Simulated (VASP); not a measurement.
# CrBr2 under changes of volume

One of the cells (30.148 Å³/atom); the others are scaled copies at fixed shape and fractional positions:

```
Br Cr
1.0
     3.76947   -1.84318    0.00000
     3.76947    1.84318    0.00000
    -0.73166    0.00000    6.50877
Br Cr
2 1
Direct
  0.35423 0.35423 0.76677
  0.64577 0.64577 0.23323
  0.00000 0.00000 0.00000
```

The cell is a database's computed one.

* Program: VASP 6.6.1
* Functional: PBE
* Potentials or basis: VASP PAW PBE potentials, release 64 (Br, Cr_pv)
* Cutoff: 520 eV
* k mesh: 8 × 8 × 4
* Occupations: fermi-dirac, width 0.05 eV
* Spin: collinear spin, ferromagnetic start
* Starting moments: [0.0, 0.0, 3.0] μB

```tsv
volume (Å³/atom)	energy over the lowest point (meV/atom)	pressure (GPa)	largest force (eV/Å)
27.783	?	?	?
28.374	3.72	1.4	0.162
28.966	0.00	0.6	0.017
30.148	1.31	-0.9	0.256
30.739	5.73	-1.5	0.373
31.330	12.32	-2.1	0.481
```

**Question.** What does the run at 27.783 Å³/atom give?

**Answer.** Energy over the lowest point 10.83 meV/atom; pressure 2.4 GPa; largest force 0.324 eV/Å.

Worked out: A Birch-Murnaghan fit of order 3 (a polynomial in V^(-2/3)) to the other rows has its minimum at 29.41 Å³/atom with B0 = V·E''(V) = 37 GPa and B' = 4.5 at fixed shape and positions, which overstates the stiffness. It gives 10.80 meV/atom at 27.783 Å³/atom, against the run's 10.83, and -dE/dV = 2.4 GPa, against 2.4.

Energies are extrapolated to zero smearing.

Caveats: this functional lacks dispersion, which binds the layers, so the pressure and a relaxed spacing across them are unreliable.

Run times: 6 timed runs behind this (PBE equation of state; inputs of 3 atoms) took 5.9 to 6.4 min of wall time each (median 6.2 min), on one MPI rank of Intel Xeon Platinum 8488C (Sapphire Rapids). Launch command: `mpirun -np 1 vasp_std > vasp.out`. The hosts were shared with other jobs.
